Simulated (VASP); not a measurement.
# Al2Zn (P-3m1) in VASP: notebook

The runs below take Al2Zn through single point, with PBEsol.

Program: VASP 6.6.1. These are calculated values, not measurements. Logs are shortened: lines on timing, memory, paths and dates and some standing lists are left out, and cuts for length are marked.

**1. The cell of the first run**

It takes space group P-3m1 (No. 164, trigonal). Conventional cell: a = 2.931 Å, b = 2.931 Å, c = 6.286 Å, α = 90.00°, β = 90.00°, γ = 120.00°. Al (site symmetry 3m) is surrounded by 3 Zn at 2.61 Å and 9 Al at 2.86 to 2.93 Å. Around Zn (site symmetry -3m) lie 6 Al at 2.61 Å and 6 Zn at 2.93 Å.

The cell comes from a database or a generator and needn't be the stable form of this composition.

**2. Single point, PBEsol**

INCAR

```
PREC = Accurate
ENCUT = 520
EDIFF = 1E-7
ISMEAR = 0
SIGMA = 0.15
LREAL = False
LASPH = True
NELM = 60
ALGO = Fast
ISIF = 2
LWAVE = False
LCHARG = False
GGA = PS
NBANDS = 16
```

KPOINTS

```
Automatic mesh
0
Gamma
  18 18 6
```

POSCAR

```
Al2Zn
1.0
    2.9313174243      0.0000000000      0.0000000000
   -1.4656587122      2.5385953560      0.0000000000
    0.0000000000      0.0000000000      6.2856239529
Al Zn
2 1
Direct
    0.3333333333      0.6666666667      0.3170377811
    0.6666666667      0.3333333333      0.6829622189
    0.0000000000      0.0000000000      0.0000000000
```

Potentials or basis: VASP PAW PBE potentials, release 64 (Al, Zn).

Started as:

```bash
$ cat potpaw_PBE.64/Al/POTCAR potpaw_PBE.64/Zn/POTCAR > POTCAR
$ mpirun -np 1 vasp_std > vasp.out
```

OUTCAR:

```text
PREC = Accurate
   ENCUT = 520
   EDIFF = 1E-7
   ISMEAR = 0
   LREAL = False
   LASPH = True
   NELM = 60
   ISIF = 2
   GGA = PS

 ion  position               nearest neighbor table
   1  0.333  0.667  0.317-   3 2.61   3 2.61   3 2.61   2 2.86   2 2.86   2 2.86
   2  0.667  0.333  0.683-   3 2.61   3 2.61   3 2.61   1 2.86   1 2.86   1 2.86
   3  0.000  0.000  0.000-   1 2.61   2 2.61   2 2.61   1 2.61   2 2.61   1 2.61

  LATTYP: Found a hexagonal cell.
 ALAT       =     2.9313174243
 C/A-ratio  =     2.1443000000

  Lattice vectors:

 A1 = (   2.9313174243,   0.0000000000,   0.0000000000)
 A2 = (  -1.4656587122,   2.5385953560,   0.0000000000)
 A3 = (   0.0000000000,   0.0000000000,   6.2856239529)

Analysis of symmetry for initial positions (statically):
=====================================================================
 Subroutine PRICEL returns:
 Original cell was already a primitive cell.

 Routine SETGRP: Setting up the symmetry group for a
 hexagonal supercell.

 Subroutine GETGRP returns: Found 12 space group operations
 (whereof 12 operations were pure point group operations)
 out of a pool of 24 trial point group operations.

The static configuration has the point symmetry D_3d.

Analysis of symmetry for dynamics (positions and initial velocities):
=====================================================================
 Subroutine PRICEL returns:
 Original cell was already a primitive cell.

 Routine SETGRP: Setting up the symmetry group for a
 hexagonal supercell.

 Subroutine GETGRP returns: Found 12 space group operations
 (whereof 12 operations were pure point group operations)
 out of a pool of 24 trial point group operations.

The dynamic configuration has the point symmetry D_3d.

 Subroutine INISYM returns: Found 12 space group operations
 (whereof 12 operations are pure point group operations),
 and found     1 'primitive' translations

----------------------------------------------------------------------------------------

                                     Primitive cell

  volume of cell :      46.7740

  direct lattice vectors                    reciprocal lattice vectors
     2.931317424  0.000000000  0.000000000     0.341143539  0.196959314  0.000000000
    -1.465658712  2.538595356  0.000000000     0.000000000  0.393918628  0.000000000
     0.000000000  0.000000000  6.285623953     0.000000000  0.000000000  0.159093195

  length of vectors
     2.931317424  2.931317424  6.285623953     0.393918628  0.393918628  0.159093195

  position of ions in fractional coordinates (direct lattice)
     0.333333333  0.666666667  0.317037781
     0.666666667  0.333333333  0.682962219
     0.000000000  0.000000000  0.000000000

  ion indices of the primitive-cell ions
   primitive index   ion index
                 1           1
                 2           2
                 3           3

----------------------------------------------------------------------------------------

 KPOINTS: Automatic mesh

Automatic generation of k-mesh.
 Grid dimensions read from file:
 generate k-points for:   18   18    6

 Generating k-lattice:

  Cartesian coordinates                     Fractional coordinates (reciprocal lattice)
     0.018952419  0.010942184  0.000000000     0.055555556  0.000000000  0.000000000
     0.000000000  0.021884368  0.000000000     0.000000000  0.055555556  0.000000000
     0.000000000  0.000000000  0.026515533     0.000000000  0.000000000  0.166666667

  Length of vectors
     0.021884368  0.021884368  0.026515533

  Shift w.r.t. Gamma in fractional coordinates (k-lattice)
     0.000000000  0.000000000  0.000000000

 Subroutine IBZKPT returns following result:
 ===========================================

 Found    202 irreducible k-points:

 Following reciprocal coordinates:
            Coordinates               Weight
  0.000000  0.000000  0.000000      1.000000
  0.055556  0.000000  0.000000      6.000000
  0.111111  0.000000  0.000000      6.000000
  0.166667 -0.000000  0.000000      6.000000
  0.222222  0.000000  0.000000      6.000000
  0.277778 -0.000000  0.000000      6.000000
[... 16 lines left out ...]
  0.333333  0.111111  0.000000     12.000000
  0.388889  0.111111  0.000000     12.000000
 [... further k-points ...]
   k-points           NKPTS =    202   k-points in BZ     NKDIM =    202   number of bands    NBANDS=     16
   number of dos      NEDOS =    301   number of ions     NIONS =      3
   total plane-waves  NPLWV =  27648
   dimension x,y,z NGX =    24 NGY =   24 NGZ =   48
   dimension x,y,z NGXF=    48 NGYF=   48 NGZF=   96
   ions per type =               2   1
   NGX,Y,Z   is equivalent  to a cutoff of  13.61, 13.61, 12.70 a.u.
   NGXF,Y,Z  is equivalent  to a cutoff of  27.22, 27.22, 25.39 a.u.
 SYSTEM =  unknown system
   PREC   = accura    normal or accurate (medium, high low for compatibility)
   ISTART =      0    job   : 0-new  1-cont  2-samecut
   ICHARG =      2    charge: 1-file 2-atom 10-const
   ISPIN  =      1    spin polarized calculation?
   LNONCOLLINEAR =      F non collinear calculations
   LSORBIT =      F    spin-orbit coupling
   LASPH  =      T    aspherical Exc in radial PAW
   ENCUT  =  520.0 eV  38.22 Ry    6.18 a.u.   5.45  5.45 11.69*2*pi/ulx,y,z
   NELM   =     60;   NELMIN=  2; NELMDL= -5     # of ELM steps
   EDIFF  = 0.1E-06   stopping-criterion for ELM
   LREAL  =      F    real-space projection
   EDIFFG = 0.1E-05   stopping-criterion for IOM
   NSW    =      0    number of steps for IOM
   IBRION =     -1    ionic relax: 0-MD 1-quasi-New 2-CG
   NFREE  =      0    steps in history (QN), initial steepest desc. (CG)
   ISIF   =      2    stress and relaxation
   ISYM   =      2    0-nonsym 1-usesym 2-fastsym
   POTIM  = 0.5000    time-step for ionic-motion
   TEBEG  =    0.0;   TEEND  =   0.0 temperature during run
   PSTRESS=    0.0 pullay stress
   NELECT =      18.0000    total number of electrons
   NUPDOWN=      -1.0000    fix difference up-down
   EMIN   =  10.00;   EMAX   =-10.00  energy-range for DOS
   EFERMI =   0.00;   METHOD = LEGACY
   ISMEAR =     0;   SIGMA  =   0.15  broadening in eV -4-tet -1-fermi 0-gaus
   EFERMI_NEDOS =   21; number of points for ismear=-14 and -15
   IALGO  =     68    algorithm
   IMIX   =      4    mixing-type and parameters
     AMIX     =   0.40;   BMIX     =  1.00
     AMIX_MAG =   1.60;   BMIX_MAG =  1.00
  volume/ion in A,a.u.               =      15.59       105.22
  Fermi-wavevector in a.u.,A,eV,Ry     =   1.190778  2.250244 19.292408  1.417952
  Thomas-Fermi vector in A             =   2.326855
   LORBIT       =      0    0 simple, 1 ext, 2 COOP (PROOUT), +10 PAW based schemes
   GGA     = PS    functional components
   LHFCALC =     F    Hartree Fock is set to
   AEXX    =    0.0000 exact exchange contribution
   IVDW    =     0    specifies the selected vdW correction
   LEPSILON=     F    determine dielectric tensor
   LRPA    =     F    only Hartree local field effects (RPA)
 non-spin polarized calculation
 RMM-DIIS sequential band-by-band and
 Gauss-broadening in eV      SIGMA  =   0.15
  energy-cutoff  :      520.00
  volume of cell :       46.77
 maximum number of plane-waves:      1296
 NGX is ok and might be reduce to    24
   NGX = 11   NGY = 11   NGZ = 23

 number of electron      18.0000004 magnetization

 Free energy of the ion-electron system (eV)
  ---------------------------------------------------
  ext. energy  EPLUGINS =         0.00000000
  ---------------------------------------------------
  free energy    TOTEN  =        -9.61359116 eV

  energy without entropy =       -9.60065978  energy(sigma->0) =       -9.60712547

 E-fermi :   6.7409     XC(G=0): -10.8306

 val. band max:        6.7367577913   @ k =  -0.0556   0.3333   0.1667
 cond. band min:       6.7423909716   @ k =   0.3889  -0.0000   0.3333
 fundamental gap:      0.0056331803
 Fermi energy:         6.7408561173

 k-point     1 :       0.0000    0.0000    0.0000
  band No.  band energies     occupation
      1      -4.4873      2.00000
      2      -1.6409      2.00000
      3      -1.1147      2.00000
      4      -1.1147      2.00000
      5      -0.9384      2.00000
      6      -0.9133      2.00000
[... 8 lines left out ...]
     15      19.4727      0.00000
     16      19.4805      0.00000

 k-point     2 :       0.0556    0.0000    0.0000
  band No.  band energies     occupation
      1      -4.4159      2.00000
      2      -1.6108      2.00000
      3      -1.1421      2.00000
      4      -1.1017      2.00000
      5      -1.0732      2.00000
      6      -0.9159      2.00000
[... 8 lines left out ...]
     15      18.1426      0.00000
     16      18.6968      0.00000

 k-point     3 :       0.1111    0.0000    0.0000
  band No.  band energies     occupation
      1      -4.2025      2.00000
      2      -1.5312      2.00000
      3      -1.2401      2.00000
      4      -1.1183      2.00000
      5      -1.0646      2.00000
      6      -0.9228      2.00000
[... 8 lines left out ...]
     15      17.5851      0.00000
     16      17.8055      0.00000

 k-point     4 :       0.1667   -0.0000    0.0000
  band No.  band energies     occupation
      1      -3.8504      2.00000
      2      -1.4381      2.00000
      3      -1.3278      2.00000
      4      -1.1375      2.00000
      5      -1.0108      2.00000
      6      -0.9295      2.00000
[... 8 lines left out ...]
     15      16.2881      0.00000
     16      17.0905      0.00000
[... 324 lines left out ...]
 k-point    22 :       0.2778    0.1111    0.0000
  band No.  band energies     occupation
      1      -1.9613      2.00000
      2      -1.5064      2.00000
      3      -1.3283      2.00000
      4      -1.0437      2.00000
      5      -0.9809      2.00000
      6      -0.5875      2.00000
[... 8 lines left out ...]
     15      13.5732      0.00000
     16      13.9309      0.00000

 k-point    23 :       0.3333    0.1111    0.0000
  band No.  band energies     occupation
      1      -1.6176      2.00000
      2      -1.4659      2.00000
      3      -1.3009      2.00000
      4      -1.0534      2.00000
      5      -0.8485      2.00000
      6      -0.1802      2.00000
[... 8 lines left out ...]
     15      13.7646      0.00000
     16      14.4718      0.00000

 k-point    24 :       0.3889    0.1111    0.0000
  band No.  band energies     occupation
      1      -1.6005      2.00000
      2      -1.4339      2.00000
      3      -1.2026      2.00000
      4      -1.0653      2.00000
      5      -0.7617      2.00000
      6       0.6513      2.00000
[... 8 lines left out ...]
     15      14.6366      0.00000
     16      15.2924      0.00000

 [... further k-points ...]
[... 5 lines left out ...]
  --------------------------------------------------------------------------------------
  -------------------------------------------------------------------------------------
  Total        0.1561750      0.1561750      1.2758594     -0.0000000     -0.0000000      0.0000000
  in kB        5.3495518      5.3495518     43.7027412     -0.0000000     -0.0000000      0.0000000
  external PRESSURE =      18.1339483 kB  Pullay stress =       0.0000000 kB

 VOLUME and BASIS-vectors are now :
 -----------------------------------------------------------------------------
  energy-cutoff  :      520.00
  volume of cell :       46.77
      direct lattice vectors                 reciprocal lattice vectors
     2.931317424  0.000000000  0.000000000     0.341143539  0.196959314  0.000000000
    -1.465658712  2.538595356  0.000000000     0.000000000  0.393918628  0.000000000
     0.000000000  0.000000000  6.285623953     0.000000000  0.000000000  0.159093195

 POSITION                                       TOTAL-FORCE (eV/Angst)
 -----------------------------------------------------------------------------------
     -0.00000      1.69240      1.99278         0.000000      0.000000      0.709818
      1.46566      0.84620      4.29284        -0.000000     -0.000000     -0.709818
      0.00000      0.00000      0.00000        -0.000000      0.000000      0.000000
 -----------------------------------------------------------------------------------
    total drift:                               -0.000000     -0.000000     -0.000000

  FREE ENERGIE OF THE ION-ELECTRON SYSTEM (eV)
  ---------------------------------------------------
  free  energy   TOTEN  =        -9.6135911642 eV

  energy  without entropy=       -9.6006597758  energy(sigma->0) =       -9.60712547
```

Run time: 50 s. Hardware: 1 thread of Intel Xeon 6975P-C (Granite Rapids), shared host; peak memory 0.27 GiB.

Results:

```yaml
Free_energy: -9.6136 eV
Pressure: 1.8 GPa
Largest_force: 0.710 eV/Å
Band_gap_on_the_k_mesh: none (metal or under the smearing width)
```

Forces on the atoms (eV/Å):
```
Al   0.000  0.000  0.710
Al   0.000  0.000 -0.710
Zn   0.000  0.000  0.000
```

Caveat: the PAW data sets were made with another functional, which shifts forces and pressure a little.

(Part 1 of 2 ends here.)
